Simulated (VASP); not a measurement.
# La5Ge14Ru5 (a cell with a defect) in VASP: settings compared

The runs below take La5Ge14Ru5 (a cell with a defect) through single point, relaxation of the atoms, with PBEsol+U, PBEsol.

Everything below comes from runs of VASP 6.6.1. Logs are shortened: lines on timing, memory, paths and dates and some standing lists are left out, and cuts for length are marked.

### 1 The cell of the first run

The cell holds a defect, 24 atoms: a = 8.585 Å, b = 8.585 Å, c = 8.585 Å, α = 108.03°, β = 110.20°, γ = 110.20°.

### 2 Single point, PBEsol+U

Contents of INCAR:

```
PREC     = Accurate       # precision mode
ENCUT    = 520            # plane-wave cutoff, eV
EDIFF    = 1E-6           # SCF threshold, eV
ISMEAR   = 0              # smearing method
SIGMA    = 0.05           # smearing width, eV
LREAL    = Auto         
LASPH    = T              # aspherical terms in the spheres
NELM     = 150            # most SCF steps
ALGO     = Normal         # electronic algorithm
ISIF     = 2              # what is computed and relaxed
LWAVE    = F              # write WAVECAR
LCHARG   = F              # write CHGCAR
LMAXMIX  = 6              # l up to which the mixer works
LDAU     = T              # DFT+U
LDAUTYPE = 2            
LDAUL    = -1 -1 2        # shell
LDAUU    = 0 0 2          # U, eV
LDAUJ    = 0 0 0        
LDAUPRINT= 1            
GGA      = PS             # functional
NBANDS   = 178            # bands
KPAR     = 4
```

Contents of KPOINTS:

```
Automatic mesh
0
Gamma
  3 3 3
  0.5 0.5 0.5
```

Contents of POSCAR:

```
La5Ge14Ru5
1.0
   -6.5899180904     -2.1966393635      5.0442446750
   -2.1966393635      6.5899180904     -5.0442446750
    2.1966393635     -6.5899180904     -5.0442446750
Ge La Ru
14 5 5
Direct
    0.0001922996      0.5763365508      0.5767918417
    0.2004552908      0.3767918417      0.9765995420
    0.7998077004      0.7765995420      0.1761442512
    0.5995447092      0.9761442512      0.7763365508
    0.4978421528      0.7433389296      0.2429554034
    0.0979198191      0.1358101995      0.4362101597
    0.3021578472      0.9451132506      0.8454967768
    0.9000000000      0.3403699156      0.0403699156
    0.7020801809      0.5382903406      0.6378903804
    0.6996164738      0.0429554034      0.1451132506
    0.2996000399      0.4378903804      0.3358101995
    0.5003999601      0.2362101597      0.7382903406
    0.1003835262      0.6454967768      0.9433389296
    0.9000000000      0.8403699156      0.5403699156
    0.4000000000      0.6037321834      0.8037321834
   -0.0006139812     -0.0014575988     -0.0023496021
    0.1991079967      0.7976503979      0.3982643790
    0.8006139812      0.1982643790      0.5991563823
    0.6008920033      0.3991563823      0.1985424012
    0.4000000000      0.9459116016      0.1459116016
    0.0047780775      0.3425550716      0.3444227767
    0.2018677051      0.1444227767      0.7396446992
    0.7952219225      0.5396446992      0.9377769941
    0.5981322949      0.7377769941      0.5425550716
```

Potentials or basis: VASP PAW PBE potentials, release 64 (Ge_d, La, Ru_pv).

Launch:

```console
$ cat potpaw_PBE.64/Ge_d/POTCAR potpaw_PBE.64/La/POTCAR potpaw_PBE.64/Ru_pv/POTCAR > POTCAR
$ mpirun -np 4 vasp_std > vasp.out
```

OUTCAR:

```text
PREC = Accurate
   ENCUT = 520
   EDIFF = 1E-6
   ISMEAR = 0
   LREAL = Auto
   LASPH = T
   NELM = 150
   ISIF = 2
   GGA = PS

 ion  position               nearest neighbor table
   1  0.000  0.576  0.577-  21 2.37   9 2.72  14 2.75  13 2.76   7 2.78  15 3.19  17 3.20  19 3.20
                            18 3.21
   2  0.200  0.377  0.977-  22 2.37  11 2.72   8 2.75   5 2.76  13 2.78  15 3.19  18 3.20  16 3.20
                            19 3.21
   3  0.800  0.777  0.176-  23 2.37   6 2.72  14 2.75  10 2.76   5 2.78  15 3.19  19 3.20  17 3.20
                            16 3.21
   4  0.600  0.976  0.776-  24 2.37  12 2.72   8 2.75   7 2.76  10 2.78  15 3.19  16 3.20  18 3.20
                            17 3.21
   5  0.498  0.743  0.243-  20 2.42  24 2.44   2 2.76   3 2.78  15 3.27
   6  0.098  0.136  0.436-  22 2.41  21 2.41   3 2.72  17 3.26  16 3.26
   7  0.302  0.945  0.845-  20 2.42  22 2.44   4 2.76   1 2.78  15 3.27
   8  0.900  0.340  0.040-  21 2.44  23 2.44   2 2.75   4 2.75  16 3.28  18 3.28
   9  0.702  0.538  0.638-  24 2.41  23 2.41   1 2.72  19 3.26  18 3.26
  10  0.700  0.043  0.145-  20 2.42  21 2.44   3 2.76   4 2.78  15 3.27
  11  0.300  0.438  0.336-  21 2.41  24 2.41   2 2.72  16 3.26  19 3.26
  12  0.500  0.236  0.738-  23 2.41  22 2.41   4 2.72  18 3.26  17 3.26
  13  0.100  0.645  0.943-  20 2.42  23 2.44   1 2.76   2 2.78  15 3.27
  14  0.900  0.840  0.540-  22 2.44  24 2.44   3 2.75   1 2.75  19 3.28  17 3.28
  15  0.400  0.604  0.804-   2 3.19   1 3.19   3 3.19   4 3.19  10 3.27   5 3.27  13 3.27   7 3.27
                            20 3.45  22 3.48  23 3.48  21 3.48  24 3.48
  16  0.999  0.999  0.998-   4 3.20   2 3.20   3 3.21  11 3.26   6 3.26   8 3.28  21 3.46  20 3.47
                            24 3.48  23 3.49  22 3.52
  17  0.199  0.798  0.398-   1 3.20   3 3.20   4 3.21   6 3.26  12 3.26  14 3.28  22 3.46  20 3.47
                            21 3.48  24 3.49  23 3.52
  18  0.801  0.198  0.599-   2 3.20   4 3.20   1 3.21  12 3.26   9 3.26   8 3.28  23 3.46  20 3.47
                            22 3.48  21 3.49  24 3.52
  19  0.601  0.399  0.199-   3 3.20   1 3.20   2 3.21   9 3.26  11 3.26  14 3.28  24 3.46  20 3.47
                            23 3.48  22 3.49  21 3.52
  20  0.400  0.946  0.146-  13 2.42  10 2.42   7 2.42   5 2.42  15 3.45  19 3.47  17 3.47  18 3.47
                            16 3.47
  21  0.005  0.343  0.344-   1 2.37  11 2.41   6 2.41  10 2.44   8 2.44  16 3.46  17 3.48  15 3.48
                            18 3.49  19 3.52
  22  0.202  0.144  0.740-   2 2.37   6 2.41  12 2.41   7 2.44  14 2.44  17 3.46  18 3.48  15 3.48
                            19 3.49  16 3.52
  23  0.795  0.540  0.938-   3 2.37  12 2.41   9 2.41  13 2.44   8 2.44  18 3.46  19 3.48  15 3.48
                            16 3.49  17 3.52
  24  0.598  0.738  0.543-   4 2.37   9 2.41  11 2.41   5 2.44  14 2.44  19 3.46  16 3.48  15 3.48
                            17 3.49  18 3.52

  LATTYP: Found a body centered tetragonal cell.
 ALAT       =     9.8236698775
 C/A-ratio  =     1.0269572854

  Lattice vectors:

 A1 = (   2.1966393635,  -6.5899180904,   5.0442446750)
 A2 = (  -2.1966393635,   6.5899180904,   5.0442446750)
 A3 = (  -6.5899180904,  -2.1966393635,  -5.0442446750)

Analysis of symmetry for initial positions (statically):
=====================================================================
 Subroutine PRICEL returns:
 Original cell was already a primitive cell.

 Routine SETGRP: Setting up the symmetry group for a
 body centered tetragonal supercell.

 Subroutine GETGRP returns: Found  4 space group operations
 (whereof  1 operations were pure point group operations)
 out of a pool of 16 trial point group operations.

The static configuration has the point symmetry C_1 .
 The point group associated with its full space group is C_1 .

Analysis of symmetry for dynamics (positions and initial velocities):
=====================================================================
 Subroutine PRICEL returns:
 Original cell was already a primitive cell.

 Routine SETGRP: Setting up the symmetry group for a
 body centered tetragonal supercell.

 Subroutine GETGRP returns: Found  4 space group operations
 (whereof  1 operations were pure point group operations)
 out of a pool of 16 trial point group operations.

The dynamic configuration has the point symmetry C_1 .
[... 121 lines left out ...]
   LSORBIT =      F    spin-orbit coupling
   LASPH  =      T    aspherical Exc in radial PAW
   ENCUT  =  520.0 eV  38.22 Ry    6.18 a.u.  15.96 15.96 15.96*2*pi/ulx,y,z
   NELM   =    150;   NELMIN=  2; NELMDL= -5     # of ELM steps
   EDIFF  = 0.1E-05   stopping-criterion for ELM
   LREAL  =      T    real-space projection
   EDIFFG = 0.1E-04   stopping-criterion for IOM
   NSW    =      0    number of steps for IOM
   IBRION =     -1    ionic relax: 0-MD 1-quasi-New 2-CG
   NFREE  =      0    steps in history (QN), initial steepest desc. (CG)
   ISIF   =      2    stress and relaxation
   ISYM   =      2    0-nonsym 1-usesym 2-fastsym
   POTIM  = 0.5000    time-step for ionic-motion
   TEBEG  =    0.0;   TEEND  =   0.0 temperature during run
   PSTRESS=    0.0 pullay stress
   NELECT =     321.0000    total number of electrons
   NUPDOWN=      -1.0000    fix difference up-down
   EMIN   =  10.00;   EMAX   =-10.00  energy-range for DOS
   EFERMI =   0.00;   METHOD = LEGACY
   ISMEAR =     0;   SIGMA  =   0.05  broadening in eV -4-tet -1-fermi 0-gaus
   EFERMI_NEDOS =   21; number of points for ismear=-14 and -15
   IALGO  =     38    algorithm
   IMIX   =      4    mixing-type and parameters
     AMIX     =   0.40;   BMIX     =  1.00
     AMIX_MAG =   1.60;   BMIX_MAG =  1.00
  volume/ion in A,a.u.               =      20.28       136.88
  Fermi-wavevector in a.u.,A,eV,Ry     =   1.424936  2.692738 27.625840  2.030442
  Thomas-Fermi vector in A             =   2.545374
   LORBIT       =      0    0 simple, 1 ext, 2 COOP (PROOUT), +10 PAW based schemes
 LDA+U is selected, type is set to LDAUTYPE =  2
   angular momentum for each species LDAUL =    -1   -1    2
   U (eV)           for each species LDAUU =   0.0  0.0  2.0
   J (eV)           for each species LDAUJ =   0.0  0.0  0.0
   GGA     = PS    functional components
   LHFCALC =     F    Hartree Fock is set to
   AEXX    =    0.0000 exact exchange contribution
   IVDW    =     0    specifies the selected vdW correction
   LEPSILON=     F    determine dielectric tensor
   LRPA    =     F    only Hartree local field effects (RPA)
 non-spin polarized calculation
 Gauss-broadening in eV      SIGMA  =   0.05
  energy-cutoff  :      520.00
  volume of cell :      486.79
 maximum number of plane-waves:     13142
   NGX = 31   NGY = 31   NGZ = 31

atom =  20  type =  3  l = 2

 onsite density matrix

spin component  1
[... 149 lines left out ...]
  o =  0.6004  v = -0.0027 -0.0660 -0.0219 -0.0441  0.9966  0.0000  0.0000  0.0000  0.0000  0.0000      0.0000  0.0000  0.0000  0.0000  0.0000  0.0000  0.0000  0.0000  0.0000  0.0000
  o =  0.6004  v =  0.0000  0.0000  0.0000  0.0000  0.0000 -0.0027 -0.0660 -0.0219 -0.0441  0.9966      0.0000  0.0000  0.0000  0.0000  0.0000  0.0000  0.0000  0.0000  0.0000  0.0000
  o =  0.6274  v = -0.3916 -0.0681  0.6535  0.6431  0.0372  0.0000  0.0000  0.0000  0.0000  0.0000      0.0000  0.0000  0.0000  0.0000  0.0000  0.0000  0.0000  0.0000  0.0000  0.0000
  o =  0.6274  v =  0.0000  0.0000  0.0000  0.0000  0.0000 -0.3916 -0.0681  0.6535  0.6431  0.0372      0.0000  0.0000  0.0000  0.0000  0.0000  0.0000  0.0000  0.0000  0.0000  0.0000
  o =  0.6347  v =  0.0000  0.0000  0.0000  0.0000  0.0000  0.2702  0.7470 -0.2869  0.5312  0.0674      0.0000  0.0000  0.0000  0.0000  0.0000  0.0000  0.0000  0.0000  0.0000  0.0000
  o =  0.6347  v =  0.2702  0.7470 -0.2869  0.5312  0.0674  0.0000  0.0000  0.0000  0.0000  0.0000      0.0000  0.0000  0.0000  0.0000  0.0000  0.0000  0.0000  0.0000  0.0000  0.0000
  o =  0.6439  v =  0.0000  0.0000  0.0000  0.0000  0.0000  0.1593 -0.6416 -0.5103  0.5492 -0.0290      0.0000  0.0000  0.0000  0.0000  0.0000  0.0000  0.0000  0.0000  0.0000  0.0000
  o =  0.6439  v =  0.1593 -0.6416 -0.5103  0.5492 -0.0290  0.0000  0.0000  0.0000  0.0000  0.0000      0.0000  0.0000  0.0000  0.0000  0.0000  0.0000  0.0000  0.0000  0.0000  0.0000
  o =  0.6561  v =  0.0000  0.0000  0.0000  0.0000  0.0000 -0.8651  0.1462 -0.4793 -0.0239 -0.0043      0.0000  0.0000  0.0000  0.0000  0.0000  0.0000  0.0000  0.0000  0.0000  0.0000
  o =  0.6561  v = -0.8651  0.1462 -0.4793 -0.0239 -0.0043  0.0000  0.0000  0.0000  0.0000  0.0000      0.0000  0.0000  0.0000  0.0000  0.0000  0.0000  0.0000  0.0000  0.0000  0.0000

 number of electron     321.0000008 magnetization

 Free energy of the ion-electron system (eV)
  ---------------------------------------------------
  ext. energy  EPLUGINS =         0.00000000
  ---------------------------------------------------
  free energy    TOTEN  =      -149.43861510 eV

  energy without entropy =     -149.42552490  energy(sigma->0) =     -149.43207000

 E-fermi :   8.0001     XC(G=0): -11.4260

 val. band max:        7.9847807426   @ k =   0.1667  -0.1667   0.1667
 cond. band min:       8.0255983259   @ k =  -0.1667   0.1667   0.1667
 fundamental gap:      0.0408175833
 Fermi energy:         8.0000967178

 k-point     1 :       0.1667    0.1667    0.1667
  band No.  band energies     occupation
      1     -33.8913      2.00000
      2     -33.8907      2.00000
      3     -33.8905      2.00000
      4     -33.8892      2.00000
      5     -33.8590      2.00000
      6     -33.8581      2.00000
[... 1039 lines left out ...]
    171       9.5755      0.00000
    172       9.8712      0.00000
 [bands above 172 left out]

------------------------ aborting loop because EDIFF is reached ----------------------------------------

  FORCE on cell =-STRESS in cart. coord.  units (eV):
  Direction    XX          YY          ZZ          XY          YZ          ZX
  --------------------------------------------------------------------------------------
  -------------------------------------------------------------------------------------
  Total       -3.8536209     -3.8536209     -9.3546524     -0.0000000      0.0000000      0.0000000
  in kB      -12.6834064    -12.6834064    -30.7889282     -0.0000002      0.0000000      0.0000000
  external PRESSURE =     -18.7185804 kB  Pullay stress =       0.0000000 kB

 VOLUME and BASIS-vectors are now :
 -----------------------------------------------------------------------------
  energy-cutoff  :      520.00
  volume of cell :      486.79
      direct lattice vectors                 reciprocal lattice vectors
    -6.589918090 -2.196639364  5.044244675    -0.136572259 -0.045524086  0.000000000
    -2.196639364  6.589918090 -5.044244675    -0.091048173  0.045524086 -0.099122868
     2.196639364 -6.589918090 -5.044244675    -0.045524086 -0.091048173 -0.099122868

 POSITION                                       TOTAL-FORCE (eV/Angst)
 -----------------------------------------------------------------------------------
     -0.00027     -0.00342     -5.81569        -0.001037      0.009560      0.057866
     -0.00342     -4.39301     -5.81569         0.009560      0.001037      0.057866
     -6.58965      2.20006     -0.77145         0.001037     -0.009560      0.057866
     -4.38986     -0.00027     -5.81569        -0.009560     -0.001037      0.057866
     -4.37990      2.20391     -2.46387         0.019694      0.002328     -0.047641
      0.01459     -2.19471     -2.39148         0.023205      0.007820     -0.021520
[... 16 lines left out ...]
     -4.36589     -4.37047     -3.44118         0.047599     -0.048775      0.042136
     -4.37047     -0.02738     -3.44118        -0.048775     -0.047599      0.042136
 -----------------------------------------------------------------------------------
    total drift:                               -0.000012      0.000086      0.000959

  FREE ENERGIE OF THE ION-ELECTRON SYSTEM (eV)
  ---------------------------------------------------
  free  energy   TOTEN  =      -149.4386150955 eV

  energy  without entropy=     -149.4255248963  energy(sigma->0) =     -149.43207000
```

Run time: 6.1 min. Hardware: 4 MPI ranks of AMD EPYC 9R45 (Zen 5), shared host; peak memory 0.78 GiB.

What came out:

```yaml
Free_energy: -149.4386 eV
Pressure: -1.9 GPa
Largest_force: 0.080 eV/Å
Band_gap_on_the_k_mesh: zero (an odd number of electrons rules out a gap without spin polarisation)
```

Forces on the atoms (eV/Å):
```
Ge  -0.001  0.010  0.058
Ge   0.010  0.001  0.058
Ge   0.001 -0.010  0.058
Ge  -0.010 -0.001  0.058
Ge   0.020  0.002 -0.048
Ge   0.023  0.008 -0.022
Ge  -0.020 -0.002 -0.048
Ge   0.000  0.000 -0.009
Ge  -0.023 -0.008 -0.022
Ge   0.002 -0.020 -0.048
Ge  -0.008  0.023 -0.022
Ge   0.008 -0.023 -0.022
Ge  -0.002  0.020 -0.048
Ge   0.000  0.000 -0.009
La   0.000  0.000 -0.059
La   0.010 -0.001 -0.025
La  -0.001 -0.010 -0.025
La  -0.010  0.001 -0.025
La   0.001  0.010 -0.025
Ru   0.000  0.000  0.052
Ru  -0.048  0.049  0.042
Ru   0.049  0.048  0.042
Ru   0.048 -0.049  0.042
Ru  -0.049 -0.048  0.042
```

Stress tensor (GPa, compression positive):
```
-1.27  0.00  0.00
 0.00 -1.27  0.00
 0.00  0.00 -3.08
```

Eigenvalues of the final occupation matrices:
```csv
site,spin,trace,eigenvalues
site 20 d,1,3.17,0.58 0.63 0.64 0.66 0.66
site 20 d,2,3.17,0.58 0.63 0.64 0.66 0.66
site 21 d,1,3.16,0.60 0.63 0.63 0.64 0.66
site 21 d,2,3.16,0.60 0.63 0.63 0.64 0.66
site 22 d,1,3.16,0.60 0.63 0.63 0.64 0.66
site 22 d,2,3.16,0.60 0.63 0.63 0.64 0.66
site 23 d,1,3.16,0.60 0.63 0.63 0.64 0.66
site 23 d,2,3.16,0.60 0.63 0.63 0.64 0.66
site 24 d,1,3.16,0.60 0.63 0.63 0.64 0.66
site 24 d,2,3.16,0.60 0.63 0.63 0.64 0.66
```

Caveat: the PAW data sets were made with another functional, which shifts forces and pressure a little; spin-orbit coupling is left out, which moves the levels of the heavy elements; an odd number of electrons without spin polarisation forces a metal; a magnetic or distorted state may lie lower; U without spin polarisation on a metal has little footing; the U is typed as a test and isn't derived for this compound.

[end of part 1 of 2]

The gap in the log of VASP goes by the Fermi energy; the results here count the filled bands.